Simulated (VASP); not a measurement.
# What goes wrong when TaC (Tantalcarbide) is relaxed with a bad input, part 2 of 2

Some relaxations of TaC (Tantalcarbide) get a fault in the input on purpose. Which of them show, and how? The starting structure is a measured crystal structure from the Crystallography Open Database. The first relaxation on each setting starts from this cell expanded by 3 % in volume.

VASP 6.6.1.

Results so far: reference 10.97 Å³ an atom; one electron too many 14.34 Å³ an atom; low precision and a small cutoff 10.82 Å³ an atom.

## (5) Relaxation with a leftover external pressure of 100 kbar

Level of this step: PBEsol; plane waves and PAW (Ta_pv, C) (VASP).

A slip made on purpose: a leftover external pressure of 100 kbar. Against step 2 the input has PSTRESS = 100 (also changed: NELM).

Contents of INCAR:

```
SYSTEM = TaC
PREC = Accurate
ENCUT = 520
EDIFF = 1E-06
NELM = 60
ISMEAR = 1
SIGMA = 0.15
LREAL = .FALSE.
ALGO = Normal
GGA = PS
NBANDS = 13
LORBIT = 11
LWAVE = .FALSE.
LCHARG = .FALSE.
KPAR = 4
IBRION = 2
NSW = 50
ISIF = 3
EDIFFG = -0.006
PSTRESS = 100
```

Contents of POSCAR:

```
TaC
1.0
    0.0000000000      2.2490509390      2.2490509390
    2.2490509390      0.0000000000      2.2490509390
    2.2490509390      2.2490509390      0.0000000000
Ta C
1 1
Direct
    0.0000000000      0.0000000000      0.0000000000
    0.5000000000      0.5000000000      0.5000000000
```

Contents of KPOINTS:

```
Automatic mesh
0
Gamma
18 18 18
0 0 0
```

PAW data sets: Ta_pv and C (PBE family, release 64).

The run is started by

```
$ mpirun -np 4 vasp_std
```

Log:

```text
[... set-up lines as in an earlier step ...]
 entering main loop
       N       E                     dE             d eps       ncg     rms          rms(c)
DAV:   1     0.780570746643E+02    0.78057E+02   -0.79707E+03  5070   0.113E+03
DAV:   2    -0.240379337187E+02   -0.10210E+03   -0.97661E+02  6255   0.293E+02
DAV:   3    -0.267339868721E+02   -0.26961E+01   -0.26646E+01  6144   0.435E+01
DAV:   4    -0.267533382056E+02   -0.19351E-01   -0.19336E-01  5740   0.391E+00
[...]
DAV:  11    -0.234878395579E+02    0.73508E-04   -0.12110E-04  5980   0.101E-01    0.124E-02
DAV:  12    -0.234878394301E+02    0.12777E-06   -0.16815E-05  6070   0.338E-02    0.479E-03
DAV:  13    -0.234878388809E+02    0.54923E-06   -0.37545E-07  2890   0.635E-03
   1 F= -.22067744E+02 E0= -.22066948E+02  d E =-.220677E+02
[... from here on, the cycles between the ionic steps are left out ...]
   2 F= -.21360035E+02 E0= -.21359384E+02  d E =0.707710E+00
   3 F= -.22167919E+02 E0= -.22167146E+02  d E =-.100175E+00
   4 F= -.22168344E+02 E0= -.22167572E+02  d E =-.100600E+00
   5 F= -.22168352E+02 E0= -.22167581E+02  d E =-.100608E+00
   6 F= -.22168335E+02 E0= -.22167563E+02  d E =0.174141E-04
   7 F= -.22168359E+02 E0= -.22167588E+02  d E =-.670858E-05
[...]
reached required accuracy - stopping structural energy minimisation
```

Elapsed: 17 s, on 4 MPI ranks of Intel Xeon 6975P-C (Granite Rapids), shared host; peak memory 0.76 GiB.

OUTCAR, selected parts (step 5):

```text
  Total        1.3315375      1.3315375      1.3315375     -0.0000000     -0.0000000      0.0000000
  in kB       99.9586203     99.9586203     99.9586203     -0.0000000     -0.0000000      0.0000000
  external PRESSURE =      -0.0413797 kB  Pullay stress =     100.0000000 kB

 POSITION                                       TOTAL-FORCE (eV/Angst)
 -----------------------------------------------------------------------------------
      0.00000      0.00000      0.00000        -0.000000     -0.000000     -0.000000
      2.20160      2.20160      2.20160         0.000000      0.000000      0.000000
 -----------------------------------------------------------------------------------
    total drift:                                0.000000     -0.000000     -0.000000

  FREE ENERGIE OF THE ION-ELECTRON SYSTEM (eV)
  ---------------------------------------------------
  free  energy   TOTEN  =       -23.5004477533 eV

  energy  without entropy=      -23.4981336428  energy(sigma->0) =      -23.49967638

[... 2 parts as in an earlier step ...]

[... 2 further parts left out ...]
[key lines of the parts left out:]
E-fermi :   8.5779
```

With a leftover external pressure of 100 kbar the cell ends at 10.671 Å³ an atom, -2.72 % from the reference.

## (6) Relaxation with an ionic step far too long

A slip made on purpose: an ionic step far too long. Against step 2 the input has IBRION = 1 and POTIM = 2 (also changed: NELM and NSW).

INCAR: that of step 5 with these lines changed.

```diff
@@ -15,6 +15,6 @@
 KPAR = 4
-IBRION = 2
-NSW = 50
+IBRION = 1
+NSW = 30
 ISIF = 3
 EDIFFG = -0.006
-PSTRESS = 100
+POTIM = 2
```

POSCAR is that of step 5.

KPOINTS is that of step 5.

The run is started by

```
$ mpirun -np 4 vasp_std
```

Log:

```text
[... set-up lines as in an earlier step ...]
 entering main loop
       N       E                     dE             d eps       ncg     rms          rms(c)
[... 13 cycles as in an earlier step ...]
   1 F= -.23487839E+02 E0= -.23487042E+02  d E =-.234878E+02
[...]
2 F= -.15591948E+02 E0= -.15592080E+02  d E =0.789589E+01
[...]
3 F= -.23514592E+02 E0= -.23513803E+02  d E =-.792264E+01
[...]
4 F= -.23518041E+02 E0= -.23517256E+02  d E =-.344948E-02
[...]
5 F= -.23518535E+02 E0= -.23517751E+02  d E =-.493423E-03
 BRION: g(F)=  0.518E-60 g(S)=  0.395E-05 retain N=  1 mean eig= 0.07
 eig:   0.073
 reached required accuracy - stopping structural energy minimisation
```

The job ended after 15 s (4 MPI ranks; peak memory 0.76 GiB; 57 s of CPU time).

Parts of OUTCAR (step 6):

```text
  Total        0.0036962      0.0036962      0.0036962      0.0000000     -0.0000000     -0.0000000
  in kB        0.2699937      0.2699937      0.2699937      0.0000000     -0.0000000     -0.0000000
  external PRESSURE =       0.2699937 kB  Pullay stress =       0.0000000 kB

 POSITION                                       TOTAL-FORCE (eV/Angst)
 -----------------------------------------------------------------------------------
     -0.00000     -0.00000     -0.00000        -0.000000      0.000000      0.000000
      2.22175      2.22175      2.22175         0.000000     -0.000000     -0.000000
 -----------------------------------------------------------------------------------
    total drift:                                0.000000     -0.000000     -0.000000

  FREE ENERGIE OF THE ION-ELECTRON SYSTEM (eV)
  ---------------------------------------------------
  free  energy   TOTEN  =       -23.5185346595 eV

  energy  without entropy=      -23.5161848062  energy(sigma->0) =      -23.51775138

[... 2 parts as in an earlier step ...]

[... 2 further parts left out ...]
[key lines of the parts left out:]
E-fermi :   8.2992
```

With an ionic step far too long the cell ends at 10.967 Å³ an atom, -0.02 % from the reference.

## (7) All runs side by side

| run | volume (Å³/atom) | change (%) | pressure left (GPa) | core minutes |
| --- | --- | --- | --- | --- |
| reference | 10.969 | - | -0.04 | 1.04 |
| one electron too many | 14.338 | 30.71 | 0.03 | 1.0 |
| low precision and a small cutoff | 10.815 | -1.4 | 0.03 | 0.36 |
| a leftover external pressure of 100 kbar | 10.671 | -2.72 | 10.0 | 1.12 |
| an ionic step far too long | 10.967 | -0.02 | 0.03 | 0.973 |

Core minutes are wall time times ranks, summed over the relaxations behind a row (those for a bulk modulus apart), on shared hosts.

## (8) Outcome

| Quantity | Value |
| --- | --- |
| volume of the reference | 10.97 Å³/atom |
| volume against the reference, one electron too many | +30.71 % |
| volume against the reference, low precision and a small cutoff | -1.40 % |
| volume against the reference, a leftover external pressure of 100 kbar | -2.72 % |
| volume against the reference, an ionic step far too long | -0.02 % |

Finished, but with signs in the output that stand out against the reference: one electron too many, with the volume changed by +30.7 % (signs: a warning on the charge density, a warning that the highest band is occupied, 63.0 GPa at the first ionic step (of the first relaxations, not shown; reference: -11.7 GPa) and an energy that rises by up to 0.2 eV an atom on the way); low precision and a small cutoff, with the volume changed by -1.4 % (signs: -17.3 GPa at the first ionic step (of the first relaxations, not shown; reference: -11.7 GPa) and an energy that rises by up to 0.2 eV an atom on the way); a leftover external pressure of 100 kbar, with the volume changed by -2.7 % (signs: the Pulay stress that OUTCAR prints, which here is the typed pressure and an energy that rises by up to 0.4 eV an atom on the way); an ionic step far too long, with the volume changed by less than 0.1 % (signs: an energy that rises by up to 3.9 eV an atom on the way). The reference was restarted once and the runs with a slip weren't, so their cells may not have settled fully. Further runs on this material are not shown.

[Lines on the potential files, build, host, timing and source positions are cut from VASP's logs without a mark.]

[Logs are printed without paths, hosts, clocks, repeated set-up lines and the standing remarks that a program may print on its own settings, such as how far it seeks lower states.]

[Hosts, paths, dates, database ids (printed as entryN), source tags and the programs' standing remarks are cut or masked in the printed files.]
